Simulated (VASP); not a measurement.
# MnSe (F-43m) in VASP: further runs

Runs on MnSe. Level: r2SCAN+U. Tasks: single point.

Everything below comes from runs of VASP 6.6.1. Logs are shortened: lines on timing, memory, paths and dates and some standing lists are left out, and cuts for length are marked.

## (1) The cell of the first run

It takes space group F-43m (No. 216, cubic). Conventional cell: a = 5.820 Å, b = 5.820 Å, c = 5.820 Å, α = 90.00°, β = 90.00°, γ = 90.00°. Within 3.3 Å of Mn (site symmetry -43m) lie 4 Se at 2.52 Å. Within 3.3 Å of Se (site symmetry -43m) lie 4 Mn at 2.52 Å.

## (2) Single point, r2SCAN+U, collinear spin, ferromagnetic start

The input, POSCAR:

```
MnSe
1.0
    0.0000000000      2.9099991700      2.9099991700
    2.9099991700      0.0000000000      2.9099991700
    2.9099991700      2.9099991700      0.0000000000
Mn Se
1 1
Direct
    0.0000000000      0.0000000000      0.0000000000
    0.7500000000      0.7500000000      0.7500000000
```

The input, INCAR.step1:

```
SYSTEM = MnSe
  PREC = Accurate
  ENCUT = 520
  ISMEAR = 0
  SIGMA = 0.05
  LREAL = .False.
  LASPH = .True.
  NELM = 150
  ISPIN = 2
  MAGMOM = 4.94 0.01
  LMAXMIX = 4
  LDAU = .True.
  LDAUTYPE = 2
  LDAUL = 2 -1
  LDAUU = 4 0
  LDAUJ = 0 0
  NBANDS = 20
  GGA = PE
  ALGO = Normal
  EDIFF = 1E-4
  LWAVE = .True.
  LCHARG = .False.
```

The input, INCAR.step2:

```
SYSTEM = MnSe
  PREC = Accurate
  ENCUT = 520
  EDIFF = 1E-7
  ISMEAR = 0
  SIGMA = 0.05
  LREAL = .False.
  LASPH = .True.
  NELM = 150
  ALGO = Normal
  ISIF = 2
  LWAVE = .False.
  LCHARG = .False.
  ISPIN = 2
  MAGMOM = 4.94 0.01
  LORBIT = 11
  LMAXMIX = 4
  LDAU = .True.
  LDAUTYPE = 2
  LDAUL = 2 -1
  LDAUU = 4 0
  LDAUJ = 0 0
  LDAUPRINT = 1
  METAGGA = R2SCAN
  LMIXTAU = .True.
  NBANDS = 20
  ISTART = 1
```

The input, KPOINTS:

```
Automatic mesh
0
Gamma
  6 6 6
  0 0 0
```

Potentials or basis: VASP PAW PBE potentials, release 64 (Mn_pv, Se).

Run with:

```console
$ cat potpaw_PBE.64/Mn_pv/POTCAR potpaw_PBE.64/Se/POTCAR > POTCAR
$ cp INCAR.step1 INCAR
$ mpirun -np 1 vasp_std > vasp.out
$ cp INCAR.step2 INCAR
$ mpirun -np 1 vasp_std > vasp.out
```

OUTCAR:

```text
SYSTEM = MnSe
   PREC = Accurate
   ENCUT = 520
   EDIFF = 1E-7
   ISMEAR = 0
   LREAL = .False.
   LASPH = .True.
   NELM = 150
   ISIF = 2
   ISPIN = 2
   LORBIT = 11
   METAGGA = R2SCAN
   ISTART = 1

 ion  position               nearest neighbor table
   1  0.000  0.000  0.000-   2 2.52   2 2.52   2 2.52   2 2.52
   2  0.750  0.750  0.750-   1 2.52   1 2.52   1 2.52   1 2.52

  LATTYP: Found a face centered cubic cell.
 ALAT       =     5.8199983400

  Lattice vectors:

 A1 = (   0.0000000000,   2.9099991700,   2.9099991700)
 A2 = (   2.9099991700,   0.0000000000,   2.9099991700)
 A3 = (   2.9099991700,   2.9099991700,   0.0000000000)

Analysis of symmetry for initial positions (statically):
=====================================================================
 Subroutine PRICEL returns:
 Original cell was already a primitive cell.

 Routine SETGRP: Setting up the symmetry group for a
 face centered cubic supercell.

 Subroutine GETGRP returns: Found 24 space group operations
 (whereof 24 operations were pure point group operations)
 out of a pool of 48 trial point group operations.

The static configuration has the point symmetry T_d .

Analysis of symmetry for dynamics (positions and initial velocities):
=====================================================================
 Subroutine PRICEL returns:
 Original cell was already a primitive cell.

 Routine SETGRP: Setting up the symmetry group for a
 face centered cubic supercell.

 Subroutine GETGRP returns: Found 24 space group operations
 (whereof 24 operations were pure point group operations)
 out of a pool of 48 trial point group operations.

The dynamic configuration has the point symmetry T_d .

Analysis of structural, dynamic, and magnetic symmetry:
=====================================================================
 Subroutine PRICEL returns:
 Original cell was already a primitive cell.

 Routine SETGRP: Setting up the symmetry group for a
 face centered cubic supercell.

 Subroutine GETGRP returns: Found 24 space group operations
 (whereof 24 operations were pure point group operations)
 out of a pool of 48 trial point group operations.

The overall configuration has the point symmetry T_d .

 Subroutine INISYM returns: Found 24 space group operations
 (whereof 24 operations are pure point group operations),
 and found     1 'primitive' translations

----------------------------------------------------------------------------------------

                                     Primitive cell

  volume of cell :      49.2843

  direct lattice vectors                    reciprocal lattice vectors
     0.000000000  2.909999170  2.909999170    -0.171821355  0.171821355  0.171821355
     2.909999170  0.000000000  2.909999170     0.171821355 -0.171821355  0.171821355
     2.909999170  2.909999170  0.000000000     0.171821355  0.171821355 -0.171821355

  length of vectors
     4.115360293  4.115360293  4.115360293     0.297603316  0.297603316  0.297603316

  position of ions in fractional coordinates (direct lattice)
     0.000000000  0.000000000  0.000000000
     0.750000000  0.750000000  0.750000000

  ion indices of the primitive-cell ions
   primitive index   ion index
                 1           1
                 2           2

----------------------------------------------------------------------------------------

 KPOINTS: Automatic mesh

Automatic generation of k-mesh.
 Grid dimensions read from file:
 generate k-points for:    6    6    6

 Generating k-lattice:

  Cartesian coordinates                     Fractional coordinates (reciprocal lattice)
    -0.028636892  0.028636892  0.028636892     0.166666667  0.000000000  0.000000000
     0.028636892 -0.028636892  0.028636892     0.000000000  0.166666667  0.000000000
     0.028636892  0.028636892 -0.028636892     0.000000000  0.000000000  0.166666667

  Length of vectors
     0.049600553  0.049600553  0.049600553

  Shift w.r.t. Gamma in fractional coordinates (k-lattice)
     0.000000000  0.000000000  0.000000000

 Subroutine IBZKPT returns following result:
 ===========================================

 Found     16 irreducible k-points:

 Following reciprocal coordinates:
            Coordinates               Weight
  0.000000  0.000000  0.000000      1.000000
  0.166667  0.000000  0.000000      8.000000
  0.333333  0.000000  0.000000      8.000000
  0.500000  0.000000  0.000000      4.000000
  0.166667  0.166667  0.000000      6.000000
  0.333333  0.166667  0.000000     24.000000
[... 8 lines left out ...]
 -0.333333  0.333333  0.166667     24.000000
 -0.333333  0.500000  0.166667     12.000000
   k-points           NKPTS =     16   k-points in BZ     NKDIM =     16   number of bands    NBANDS=     20
   number of dos      NEDOS =    301   number of ions     NIONS =      2
   total plane-waves  NPLWV =  32768
   dimension x,y,z NGX =    32 NGY =   32 NGZ =   32
   dimension x,y,z NGXF=    64 NGYF=   64 NGZF=   64
   ions per type =               1   1
   NGX,Y,Z   is equivalent  to a cutoff of  12.93, 12.93, 12.93 a.u.
   NGXF,Y,Z  is equivalent  to a cutoff of  25.85, 25.85, 25.85 a.u.
 SYSTEM =  MnSe
   PREC   = accura    normal or accurate (medium, high low for compatibility)
   ISTART =      1    job   : 0-new  1-cont  2-samecut
   ICHARG =      0    charge: 1-file 2-atom 10-const
   ISPIN  =      2    spin polarized calculation?
   LNONCOLLINEAR =      F non collinear calculations
   LSORBIT =      F    spin-orbit coupling
   LASPH  =      T    aspherical Exc in radial PAW
   ENCUT  =  520.0 eV  38.22 Ry    6.18 a.u.   7.65  7.65  7.65*2*pi/ulx,y,z
   NELM   =    150;   NELMIN=  2; NELMDL=  0     # of ELM steps
   EDIFF  = 0.1E-06   stopping-criterion for ELM
   LREAL  =      F    real-space projection
   EDIFFG = 0.1E-05   stopping-criterion for IOM
   NSW    =      0    number of steps for IOM
   IBRION =     -1    ionic relax: 0-MD 1-quasi-New 2-CG
   NFREE  =      0    steps in history (QN), initial steepest desc. (CG)
   ISIF   =      2    stress and relaxation
   ISYM   =      2    0-nonsym 1-usesym 2-fastsym
   POTIM  = 0.5000    time-step for ionic-motion
   TEBEG  =    0.0;   TEEND  =   0.0 temperature during run
   PSTRESS=    0.0 pullay stress
   NELECT =      19.0000    total number of electrons
   NUPDOWN=      -1.0000    fix difference up-down
   EMIN   =  10.00;   EMAX   =-10.00  energy-range for DOS
   EFERMI =   0.00;   METHOD = LEGACY
   ISMEAR =     0;   SIGMA  =   0.05  broadening in eV -4-tet -1-fermi 0-gaus
   EFERMI_NEDOS =   21; number of points for ismear=-14 and -15
   IALGO  =     38    algorithm
   IMIX   =      4    mixing-type and parameters
     AMIX     =   0.40;   BMIX     =  1.00
     AMIX_MAG =   1.60;   BMIX_MAG =  1.00
  volume/ion in A,a.u.               =      24.64       166.29
  Fermi-wavevector in a.u.,A,eV,Ry     =   1.191488  2.251587 19.315439  1.419645
  Thomas-Fermi vector in A             =   2.327549
   LORBIT       =     11    0 simple, 1 ext, 2 COOP (PROOUT), +10 PAW based schemes
 LDA+U is selected, type is set to LDAUTYPE =  2
   angular momentum for each species LDAUL =     2   -1
   U (eV)           for each species LDAUU =   4.0  0.0
   J (eV)           for each species LDAUJ =   0.0  0.0
   METAGGA = R2SCAN    functional components
   LHFCALC =     F    Hartree Fock is set to
   AEXX    =    0.0000 exact exchange contribution
   IVDW    =     0    specifies the selected vdW correction
   LEPSILON=     F    determine dielectric tensor
   LRPA    =     F    only Hartree local field effects (RPA)
 spin polarized calculation
 Gauss-broadening in eV      SIGMA  =   0.05
  energy-cutoff  :      520.00
  volume of cell :       49.28
 maximum number of plane-waves:      1363
 NGX is ok and might be reduce to    32
   NGX = 15   NGY = 15   NGZ = 15

atom =   1  type =  1  l = 2

 onsite density matrix

spin component  1

  0.9441 -0.0000  0.0000 -0.0000 -0.0000
 -0.0000  0.9441 -0.0000 -0.0000 -0.0000
  0.0000 -0.0000  0.9377  0.0000  0.0000
 -0.0000 -0.0000  0.0000  0.9441 -0.0000
 -0.0000 -0.0000  0.0000 -0.0000  0.9377

spin component  2

  0.0488  0.0000  0.0000 -0.0000 -0.0000
  0.0000  0.0488 -0.0000 -0.0000 -0.0000
  0.0000 -0.0000  0.0132 -0.0000  0.0000
 -0.0000 -0.0000 -0.0000  0.0488  0.0000
 -0.0000 -0.0000  0.0000  0.0000  0.0132

 occupancies and eigenvectors

  o =  0.0132  v =  0.0000  0.0000  0.0000  0.0000  0.0000  0.0000  0.0000 -0.0383  0.0000  0.9993      0.0000  0.0000  0.0000  0.0000  0.0000  0.0000  0.0000  0.0000  0.0000  0.0000
  o =  0.0132  v =  0.0000  0.0000  0.0000  0.0000  0.0000  0.0000 -0.0000  0.9993  0.0000  0.0383      0.0000  0.0000  0.0000  0.0000  0.0000  0.0000  0.0000  0.0000  0.0000  0.0000
  o =  0.0488  v =  0.0000  0.0000  0.0000  0.0000  0.0000  0.0000 -0.0024 -0.0000  1.0000 -0.0000      0.0000  0.0000  0.0000  0.0000  0.0000  0.0000  0.0000  0.0000  0.0000  0.0000
  o =  0.0488  v =  0.0000  0.0000  0.0000  0.0000  0.0000  0.0000  1.0000 -0.0000  0.0024 -0.0000      0.0000  0.0000  0.0000  0.0000  0.0000  0.0000  0.0000  0.0000  0.0000  0.0000
  o =  0.0488  v =  0.0000  0.0000  0.0000  0.0000  0.0000  1.0000  0.0000  0.0000  0.0000  0.0000      0.0000  0.0000  0.0000  0.0000  0.0000  0.0000  0.0000  0.0000  0.0000  0.0000
  o =  0.9377  v =  0.0000 -0.0000  0.9690  0.0000 -0.2471  0.0000  0.0000  0.0000  0.0000  0.0000      0.0000  0.0000  0.0000  0.0000  0.0000  0.0000  0.0000  0.0000  0.0000  0.0000
  o =  0.9377  v =  0.0000 -0.0000  0.2471 -0.0000  0.9690  0.0000  0.0000  0.0000  0.0000  0.0000      0.0000  0.0000  0.0000  0.0000  0.0000  0.0000  0.0000  0.0000  0.0000  0.0000
  o =  0.9441  v =  0.0000 -0.0151  0.0000 -0.9999 -0.0000  0.0000  0.0000  0.0000  0.0000  0.0000      0.0000  0.0000  0.0000  0.0000  0.0000  0.0000  0.0000  0.0000  0.0000  0.0000
  o =  0.9441  v =  1.0000  0.0000  0.0000  0.0000  0.0000  0.0000  0.0000  0.0000  0.0000  0.0000      0.0000  0.0000  0.0000  0.0000  0.0000  0.0000  0.0000  0.0000  0.0000  0.0000
  o =  0.9441  v =  0.0000  0.9999  0.0000 -0.0151 -0.0000  0.0000  0.0000  0.0000  0.0000  0.0000      0.0000  0.0000  0.0000  0.0000  0.0000  0.0000  0.0000  0.0000  0.0000  0.0000

 number of electron      19.0000012 magnetization       5.0000005

 Free energy of the ion-electron system (eV)
  ---------------------------------------------------
  ext. energy  EPLUGINS =         0.00000000
  ---------------------------------------------------
  free energy    TOTEN  =       -29.83071364 eV

  energy without entropy =      -29.83071364  energy(sigma->0) =      -29.83071364

 E-fermi :   3.5903     XC(G=0):  -9.6243

 val. band max:        3.3331625986   @ k =   0.0000   0.0000   0.0000
 cond. band min:       4.7508462619   @ k =   0.0000   0.0000   0.0000
 fundamental gap:      1.4176836633
 Fermi energy:         3.5903255580

 spin component 1

 k-point     1 :       0.0000    0.0000    0.0000
  band No.  band energies     occupation
      1     -49.6798      1.00000
      2     -49.6798      1.00000
      3     -49.6797      1.00000
      4     -10.6352      1.00000
      5      -2.7320      1.00000
      6      -2.7320      1.00000
[... 344 lines left out ...]
      6      -2.2055      1.00000
[... 12 lines left out ...]
     19      17.2118      0.00000
     20      17.3325      0.00000
 Fermi energy:         3.5903255580

 spin component 2

 k-point     1 :       0.0000    0.0000    0.0000
  band No.  band energies     occupation
      1     -43.2785      1.00000
      2     -43.2785      1.00000
      3     -43.2784      1.00000
      4     -10.4789      1.00000
      5       1.0997      1.00000
      6       1.0997      1.00000
[... 357 lines left out ...]
     19      17.9419      0.00000
     20      18.3455      0.00000

------------------------ aborting loop because EDIFF is reached ----------------------------------------

  FORCE on cell =-STRESS in cart. coord.  units (eV):
  Direction    XX          YY          ZZ          XY          YZ          ZX
  --------------------------------------------------------------------------------------
  -------------------------------------------------------------------------------------
  Total        1.8565172      1.8565172      1.8565172     -0.0000000     -0.0000000      0.0000000
  in kB       60.3532932     60.3532932     60.3532932     -0.0000000     -0.0000000      0.0000000
  external PRESSURE =      60.3532932 kB  Pullay stress =       0.0000000 kB

 VOLUME and BASIS-vectors are now :
 -----------------------------------------------------------------------------
  energy-cutoff  :      520.00
  volume of cell :       49.28
      direct lattice vectors                 reciprocal lattice vectors
     0.000000000  2.909999170  2.909999170    -0.171821355  0.171821355  0.171821355
     2.909999170  0.000000000  2.909999170     0.171821355 -0.171821355  0.171821355
     2.909999170  2.909999170  0.000000000     0.171821355  0.171821355 -0.171821355

 POSITION                                       TOTAL-FORCE (eV/Angst)
 -----------------------------------------------------------------------------------
      0.00000      0.00000      0.00000        -0.000000     -0.000000     -0.000000
      4.36500      4.36500      4.36500         0.000000      0.000000      0.000000
 -----------------------------------------------------------------------------------
    total drift:                               -0.000016     -0.000016     -0.000016

  FREE ENERGIE OF THE ION-ELECTRON SYSTEM (eV)
  ---------------------------------------------------
  free  energy   TOTEN  =       -29.8307136407 eV

  energy  without entropy=      -29.8307136407  energy(sigma->0) =      -29.83071364

 total charge

# of ion       s       p       d       tot
------------------------------------------
    1        0.281   6.210   4.864  11.354
    2        1.425   2.575   0.023   4.023
--------------------------------------------------
tot          1.706   8.785   4.887  15.378

 magnetization (x)

# of ion       s       p       d       tot
------------------------------------------
    1        0.052   0.060   4.526   4.638
    2        0.007  -0.011   0.015   0.012
--------------------------------------------------
tot          0.060   0.050   4.541   4.650
```

Wall time 1.8 min (1 thread of Intel Xeon 8259CL, shared host); peak memory 0.23 GiB.

Results:

```yaml
Free_energy: -29.8307 eV
Pressure: 6.0 GPa
Band_gap_on_the_k_mesh: 1.42 eV
Net_moment: 5.00 μB per cell
Site_moments: Mn +4.64; Se +0.01 μB
Valence_electrons_inside_the_program's_atomic_spheres: Mn 11.35; Se 4.02
```

Eigenvalues of the final occupation matrices:
```csv
site,spin,trace,eigenvalues
site 1 d,1,4.71,0.94 0.94 0.94 0.94 0.94
site 1 d,2,0.17,0.01 0.01 0.05 0.05 0.05
```

Caveat: the cell stands under pressure; the PAW data sets were made with another functional, which shifts forces and pressure a little; a cell with one magnetic atom can't hold antiferromagnetic order, which such compounds often take.

## (3) Single point, r2SCAN+U, collinear spin, ferromagnetic start

POSCAR is that of step 2.

The input, INCAR.step1:

```
PREC = Accurate ; ENCUT = 520
ISMEAR = 0 ; SIGMA = 0.05
LREAL = F ; LASPH = T
NELM = 150 ; ISPIN = 2
MAGMOM = 4.94 0.01 ; LMAXMIX = 4
LDAU = T ; LDAUTYPE = 2
LDAUL = 2 -1 ; LDAUU = 4 0
LDAUJ = 0 0 ; NBANDS = 20
GGA = PE ; ALGO = Normal
EDIFF = 1E-4 ; LWAVE = T
LCHARG = F
```

The input, INCAR.step2:

```
PREC = Accurate ; ENCUT = 520
EDIFF = 1E-6 ; ISMEAR = 0
SIGMA = 0.05 ; LREAL = F
LASPH = T ; NELM = 150
ALGO = Normal ; ISIF = 2
LWAVE = F ; LCHARG = F
ISPIN = 2 ; MAGMOM = 4.94 0.01
LORBIT = 11 ; LMAXMIX = 4
LDAU = T ; LDAUTYPE = 2
LDAUL = 2 -1 ; LDAUU = 4 0
LDAUJ = 0 0 ; LDAUPRINT = 1
METAGGA = R2SCAN ; LMIXTAU = T
NBANDS = 20 ; ISTART = 1
```

The input, KPOINTS:

```
Automatic mesh
0
Gamma
  6 6 6
```

Potentials or basis: VASP PAW PBE potentials, release 64 (Mn_pv, Se).

Run with:

```console
$ cat potpaw_PBE.64/Mn_pv/POTCAR potpaw_PBE.64/Se/POTCAR > POTCAR
$ cp INCAR.step1 INCAR
$ mpirun -np 1 vasp_std > vasp.out
$ cp INCAR.step2 INCAR
$ mpirun -np 1 vasp_std > vasp.out
```

Wall time 1.8 min (1 thread of Intel Xeon 8259CL, shared host); peak memory 0.23 GiB.

The run converged. Its results:

```
Free energy                                           : -29.8307 eV
Pressure                                              : 6.0 GPa
Band gap on the k mesh                                : 1.42 eV
Net moment                                            : 5.00 μB per cell
Site moments                                          : Mn +4.64; Se +0.01 μB
Valence electrons inside the program's atomic spheres : Mn 11.35; Se 4.02
```

Levels at points of the mesh, in eV from the valence-band top:
Spin up:
```csv
k point,band 9,band 10,band 11,band 12,band 13,band 14,band 15,band 16
"(0.00, 0.00, 0.00)",-5.18,0.00,0.00,0.00,1.42,6.20,6.20,6.20
"(0.50, 0.00, 0.00)",-5.13,-4.88,-0.97,-0.97,3.18,6.50,6.50,7.62
"(0.50, 0.50, 0.00)",-5.00,-3.98,-2.46,-2.46,2.78,4.31,10.27,11.36
```
Spin down:
```
           k point  band 4  band 5  band 6  band 7  band 8  band 9  band 10  band 11
(0.00, 0.00, 0.00)  -13.81   -2.23   -2.23   -2.23    2.59    3.65     3.65     5.66
(0.50, 0.00, 0.00)  -13.18   -4.77   -2.31   -2.31    3.23    3.73     3.73     4.46
(0.50, 0.50, 0.00)  -12.97   -4.57   -2.73   -2.73    1.64    3.01     4.05     4.05
```

Eigenvalues of the final occupation matrices:
| site | spin | trace | eigenvalues |
| --- | --- | --- | --- |
| site 1 d | 1 | 4.71 | 0.94 0.94 0.94 0.94 0.94 |
| site 1 d | 2 | 0.17 | 0.01 0.01 0.05 0.05 0.05 |

Caveat: the cell stands under pressure; the PAW data sets were made with another functional, which shifts forces and pressure a little; a cell with one magnetic atom can't hold antiferromagnetic order, which such compounds often take.
